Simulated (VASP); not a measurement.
# NaWO3 (Pm-3m) in VASP: further runs

Runs on NaWO3. Level: PBEsol. Tasks: single point.

All numbers are computed with VASP 6.6.1; they aren't measurements. Logs are shortened: lines on timing, memory, paths and dates and some standing lists are left out, and cuts for length are marked.

### Step 1. The cell of the first run

The structure is cubic, space group Pm-3m (No. 221). The conventional cell has a = 3.860 Å, b = 3.860 Å, c = 3.860 Å, α = 90.00°, β = 90.00°, γ = 90.00°. Within 3.6 Å of Na (site symmetry m-3m) lie 12 O at 2.73 Å and 8 W at 3.34 Å. W (site symmetry m-3m) has 6 O at 1.93 Å within 2.6 Å. O (site symmetry 4/mmm) has 2 W at 1.93 Å within 2.6 Å.

### Step 2. Single point, PBEsol

The input, INCAR:

```
SYSTEM = NaWO3
PREC = Accurate
ENCUT = 1130
EDIFF = 1E-6
ISMEAR = 0
SIGMA = 0.1
LREAL = .False.
LASPH = .True.
NELM = 120
ALGO = Normal
ISIF = 2
LWAVE = .False.
LCHARG = .False.
GGA = PS
NBANDS = 28
GGA_COMPAT = .False.
```

The input, KPOINTS:

```
regular mesh
0
Gamma
  10 10 10
  0 0 0
```

The input, POSCAR:

```
NaWO3
1.0
    3.8600000000      0.0000000000      0.0000000000
    0.0000000000      3.8600000000      0.0000000000
    0.0000000000      0.0000000000      3.8600000000
Na W O
1 1 3
Direct
    0.0000000000      0.0000000000      0.0000000000
    0.5000000000      0.5000000000      0.5000000000
    0.5000000000      0.5000000000      0.0000000000
    0.0000000000      0.5000000000      0.5000000000
    0.5000000000      0.0000000000      0.5000000000
```

Potentials or basis: VASP PAW PBE potentials, release 64 (Na_sv, W_sv, O).

Launch:

```
> cat potpaw_PBE.64/Na_sv/POTCAR potpaw_PBE.64/W_sv/POTCAR potpaw_PBE.64/O/POTCAR > POTCAR
> mpirun -np 1 vasp_std > vasp.out
```

OUTCAR:

```text
SYSTEM = NaWO3
   PREC = Accurate
   ENCUT = 1130
   EDIFF = 1E-6
   ISMEAR = 0
   LREAL = .False.
   LASPH = .True.
   NELM = 120
   ISIF = 2
   GGA = PS

 ion  position               nearest neighbor table
   1  0.000  0.000  0.000-
   2  0.500  0.500  0.500-   3 1.93   4 1.93   5 1.93   3 1.93   5 1.93   4 1.93
   3  0.500  0.500  0.000-   2 1.93   2 1.93
   4  0.000  0.500  0.500-   2 1.93   2 1.93
   5  0.500  0.000  0.500-   2 1.93   2 1.93

  LATTYP: Found a simple cubic cell.
 ALAT       =     3.8600000000

  Lattice vectors:

 A1 = (   3.8600000000,   0.0000000000,   0.0000000000)
 A2 = (   0.0000000000,   3.8600000000,   0.0000000000)
 A3 = (   0.0000000000,   0.0000000000,   3.8600000000)

Analysis of symmetry for initial positions (statically):
=====================================================================
 Subroutine PRICEL returns:
 Original cell was already a primitive cell.

 Routine SETGRP: Setting up the symmetry group for a
 simple cubic supercell.

 Subroutine GETGRP returns: Found 48 space group operations
 (whereof 48 operations were pure point group operations)
 out of a pool of 48 trial point group operations.

The static configuration has the point symmetry O_h .

Analysis of symmetry for dynamics (positions and initial velocities):
=====================================================================
 Subroutine PRICEL returns:
 Original cell was already a primitive cell.

 Routine SETGRP: Setting up the symmetry group for a
 simple cubic supercell.

 Subroutine GETGRP returns: Found 48 space group operations
 (whereof 48 operations were pure point group operations)
 out of a pool of 48 trial point group operations.

The dynamic configuration has the point symmetry O_h .

 Subroutine INISYM returns: Found 48 space group operations
 (whereof 48 operations are pure point group operations),
 and found     1 'primitive' translations

----------------------------------------------------------------------------------------

                                     Primitive cell

  volume of cell :      57.5125

  direct lattice vectors                    reciprocal lattice vectors
     3.860000000  0.000000000  0.000000000     0.259067358  0.000000000  0.000000000
     0.000000000  3.860000000  0.000000000     0.000000000  0.259067358  0.000000000
     0.000000000  0.000000000  3.860000000     0.000000000  0.000000000  0.259067358

  length of vectors
     3.860000000  3.860000000  3.860000000     0.259067358  0.259067358  0.259067358

[... 89 lines left out ...]
   NSW    =      0    number of steps for IOM
   IBRION =     -1    ionic relax: 0-MD 1-quasi-New 2-CG
   NFREE  =      0    steps in history (QN), initial steepest desc. (CG)
   ISIF   =      2    stress and relaxation
   ISYM   =      2    0-nonsym 1-usesym 2-fastsym
   POTIM  = 0.5000    time-step for ionic-motion
   TEBEG  =    0.0;   TEEND  =   0.0 temperature during run
   PSTRESS=    0.0 pullay stress
   NELECT =      41.0000    total number of electrons
   NUPDOWN=      -1.0000    fix difference up-down
   EMIN   =  10.00;   EMAX   =-10.00  energy-range for DOS
   EFERMI =   0.00;   METHOD = LEGACY
   ISMEAR =     0;   SIGMA  =   0.10  broadening in eV -4-tet -1-fermi 0-gaus
   EFERMI_NEDOS =   21; number of points for ismear=-14 and -15
   IALGO  =     38    algorithm
   IMIX   =      4    mixing-type and parameters
     AMIX     =   0.40;   BMIX     =  1.00
     AMIX_MAG =   1.60;   BMIX_MAG =  1.00
  volume/ion in A,a.u.               =      11.50        77.62
  Fermi-wavevector in a.u.,A,eV,Ry     =   1.462454  2.763637 29.099746  2.138771
  Thomas-Fermi vector in A             =   2.578665
   LORBIT       =      0    0 simple, 1 ext, 2 COOP (PROOUT), +10 PAW based schemes
   GGA     = PS    functional components
   LHFCALC =     F    Hartree Fock is set to
   AEXX    =    0.0000 exact exchange contribution
   IVDW    =     0    specifies the selected vdW correction
   LEPSILON=     F    determine dielectric tensor
   LRPA    =     F    only Hartree local field effects (RPA)
 non-spin polarized calculation
 Gauss-broadening in eV      SIGMA  =   0.10
  energy-cutoff  :     1130.00
  volume of cell :       57.51
 maximum number of plane-waves:      4984
   NGX = 21   NGY = 21   NGZ = 21

 number of electron      40.9999990 magnetization

 Free energy of the ion-electron system (eV)
  ---------------------------------------------------
  ext. energy  EPLUGINS =         0.00000000
  ---------------------------------------------------
  free energy    TOTEN  =       -41.63192953 eV

  energy without entropy =      -41.62003917  energy(sigma->0) =      -41.62598435

 E-fermi :   6.2203     XC(G=0): -11.0573

 val. band max:        6.1991211350   @ k =   0.2000   0.1000   0.0000
 cond. band min:       6.2229028507   @ k =   0.3000   0.2000   0.1000
 fundamental gap:      0.0237817157
 Fermi energy:         6.2203343187

 k-point     1 :       0.0000    0.0000    0.0000
  band No.  band energies     occupation
      1     -69.8359      2.00000
      2     -46.0990      2.00000
      3     -34.1310      2.00000
      4     -34.1310      2.00000
      5     -34.1310      2.00000
      6     -18.1841      2.00000
[... 733 lines left out ...]
     27      13.9632      0.00000
     28      15.7826      0.00000

 [... further k-points ...]

------------------------ aborting loop because EDIFF is reached ----------------------------------------

  FORCE on cell =-STRESS in cart. coord.  units (eV):
  Direction    XX          YY          ZZ          XY          YZ          ZX
  --------------------------------------------------------------------------------------
  -------------------------------------------------------------------------------------
  Total        1.5083369      1.5083369      1.5083369      0.0000000      0.0000000      0.0000000
  in kB       42.0191261     42.0191261     42.0191261      0.0000000      0.0000000      0.0000000
  external PRESSURE =      42.0191261 kB  Pullay stress =       0.0000000 kB

 VOLUME and BASIS-vectors are now :
 -----------------------------------------------------------------------------
  energy-cutoff  :     1130.00
  volume of cell :       57.51
      direct lattice vectors                 reciprocal lattice vectors
     3.860000000  0.000000000  0.000000000     0.259067358  0.000000000  0.000000000
     0.000000000  3.860000000  0.000000000     0.000000000  0.259067358  0.000000000
     0.000000000  0.000000000  3.860000000     0.000000000  0.000000000  0.259067358

 POSITION                                       TOTAL-FORCE (eV/Angst)
 -----------------------------------------------------------------------------------
      0.00000      0.00000      0.00000         0.000000      0.000000      0.000000
      1.93000      1.93000      1.93000         0.000000      0.000000      0.000000
      1.93000      1.93000      0.00000         0.000000      0.000000      0.000000
      0.00000      1.93000      1.93000         0.000000      0.000000      0.000000
      1.93000      0.00000      1.93000         0.000000      0.000000      0.000000
 -----------------------------------------------------------------------------------
    total drift:                                0.000000     -0.000000      0.000000

  FREE ENERGIE OF THE ION-ELECTRON SYSTEM (eV)
  ---------------------------------------------------
  free  energy   TOTEN  =       -41.6319295318 eV

  energy  without entropy=      -41.6200391702  energy(sigma->0) =      -41.62598435
```

stdout:

```text
POSCAR found type information on POSCAR NaW O
 POSCAR found :  3 types and       5 ions
 scaLAPACK will be used
 -----------------------------------------------------------------------------
|                                                                             |
|                                                                             |
|     You enforced a specific xc type in the INCAR file but a different       |
|     I HOPE YOU KNOW WHAT YOU ARE DOING!                                     |
|                                                                             |
 -----------------------------------------------------------------------------

 LDA part: xc-table for (Slater+PW92), standard interpolation
 POSCAR, INCAR and KPOINTS ok, starting setup
 FFT: planning ... GRIDC
 FFT: planning ... GRID_SOFT
 FFT: planning ... GRID
 WAVECAR not read
 entering main loop
```

Run time: 2.6 min. Hardware: 1 thread of Intel Xeon Platinum 8375C at 2.90GHz (Ice Lake), shared host; peak memory 0.44 GiB.

Results:

```yaml
Free_energy: -41.6319 eV
Pressure: 4.2 GPa
Band_gap_on_the_k_mesh: zero (an odd number of electrons rules out a gap without spin polarisation)
```

Levels at points of the mesh, in eV from the Fermi level:
| k point | band 16 | band 17 | band 18 | band 19 | band 20 | band 21 | band 22 | band 23 | band 24 | band 25 |
| --- | --- | --- | --- | --- | --- | --- | --- | --- | --- | --- |
| (0.00, 0.00, 0.00) | -4.06 | -4.06 | -3.74 | -3.74 | -3.74 | -1.48 | -1.48 | -1.48 | 2.29 | 3.46 |
| (0.50, 0.00, 0.00) | -5.43 | -5.43 | -4.47 | -3.83 | -3.83 | -1.39 | 1.76 | 1.76 | 3.47 | 5.12 |
| (0.50, 0.50, 0.00) | -6.13 | -4.92 | -4.92 | -4.78 | -2.88 | 1.79 | 1.79 | 3.13 | 4.70 | 6.83 |
| (0.50, 0.50, 0.50) | -8.09 | -8.09 | -2.86 | -2.86 | -2.86 | 3.17 | 3.17 | 3.17 | 4.88 | 9.19 |

Caveat: the cell stands under pressure; the PAW data sets were made with another functional, which shifts forces and pressure a little; spin-orbit coupling is left out, which moves the levels of the heavy elements; an odd number of electrons without spin polarisation forces a metal; a magnetic or distorted state may lie lower.

### Step 3. Single point, PBEsol

This run uses another cell than the first one, of 11.64 Å³/atom.

The input, INCAR:

```
SYSTEM = NaWO3
  PREC = Accurate
  ENCUT = 1340
  EDIFF = 1E-6
  ISMEAR = 0
  SIGMA = 0.1
  LREAL = .False.
  LASPH = .True.
  NELM = 120
  ALGO = Normal
  ISIF = 2
  LWAVE = .False.
  LCHARG = .True.
  GGA = PS
  LELF = .True.
  LVHAR = .True.
  NBANDS = 28
  GGA_COMPAT = .False.
```

KPOINTS is that of step 2.

POSCAR, as its differences from that of step 2:

```diff
@@ -2,5 +2,5 @@
 1.0
-    3.8600000000      0.0000000000      0.0000000000
-    0.0000000000      3.8600000000      0.0000000000
-    0.0000000000      0.0000000000      3.8600000000
+    3.8753826640      0.0000000000      0.0000000000
+    0.0000000000      3.8753826640      0.0000000000
+    0.0000000000      0.0000000000      3.8753826640
 Na W O
```

Potentials or basis: VASP PAW PBE potentials, release 64 (Na_sv, W_sv, O_h).

Launch:

```
> cat potpaw_PBE.64/Na_sv/POTCAR potpaw_PBE.64/W_sv/POTCAR potpaw_PBE.64/O_h/POTCAR > POTCAR
> mpirun -np 1 vasp_std > vasp.out
```

It took 4.3 min on 1 thread of Intel Xeon Platinum 8259CL at 2.50GHz (Skylake/Cascade Lake), shared host; peak memory 0.55 GiB.

It converged, with:

| Item | Value |
| --- | --- |
| Free energy | -41.6540 eV |
| Pressure | 1.3 GPa |
| Band gap on the k mesh | zero (an odd number of electrons rules out a gap without spin polarisation) |

Levels at points of the mesh, in eV from the Fermi level:
```csv
k point,band 18,band 19,band 20,band 21,band 22,band 23
"(0.00, 0.00, 0.00)",-3.69,-3.69,-3.69,-1.45,-1.45,-1.45
"(0.50, 0.00, 0.00)",-4.40,-3.78,-3.78,-1.37,1.72,1.72
"(0.50, 0.50, 0.00)",-4.85,-4.75,-2.84,1.76,1.76,3.07
"(0.50, 0.50, 0.50)",-2.82,-2.82,-2.82,3.11,3.11,3.11
```

Caveat: the PAW data sets were made with another functional, which shifts forces and pressure a little; spin-orbit coupling is left out, which moves the levels of the heavy elements; an odd number of electrons without spin polarisation forces a metal; a magnetic or distorted state may lie lower.

The gap in the log of VASP goes by the Fermi energy; the results here count the filled bands.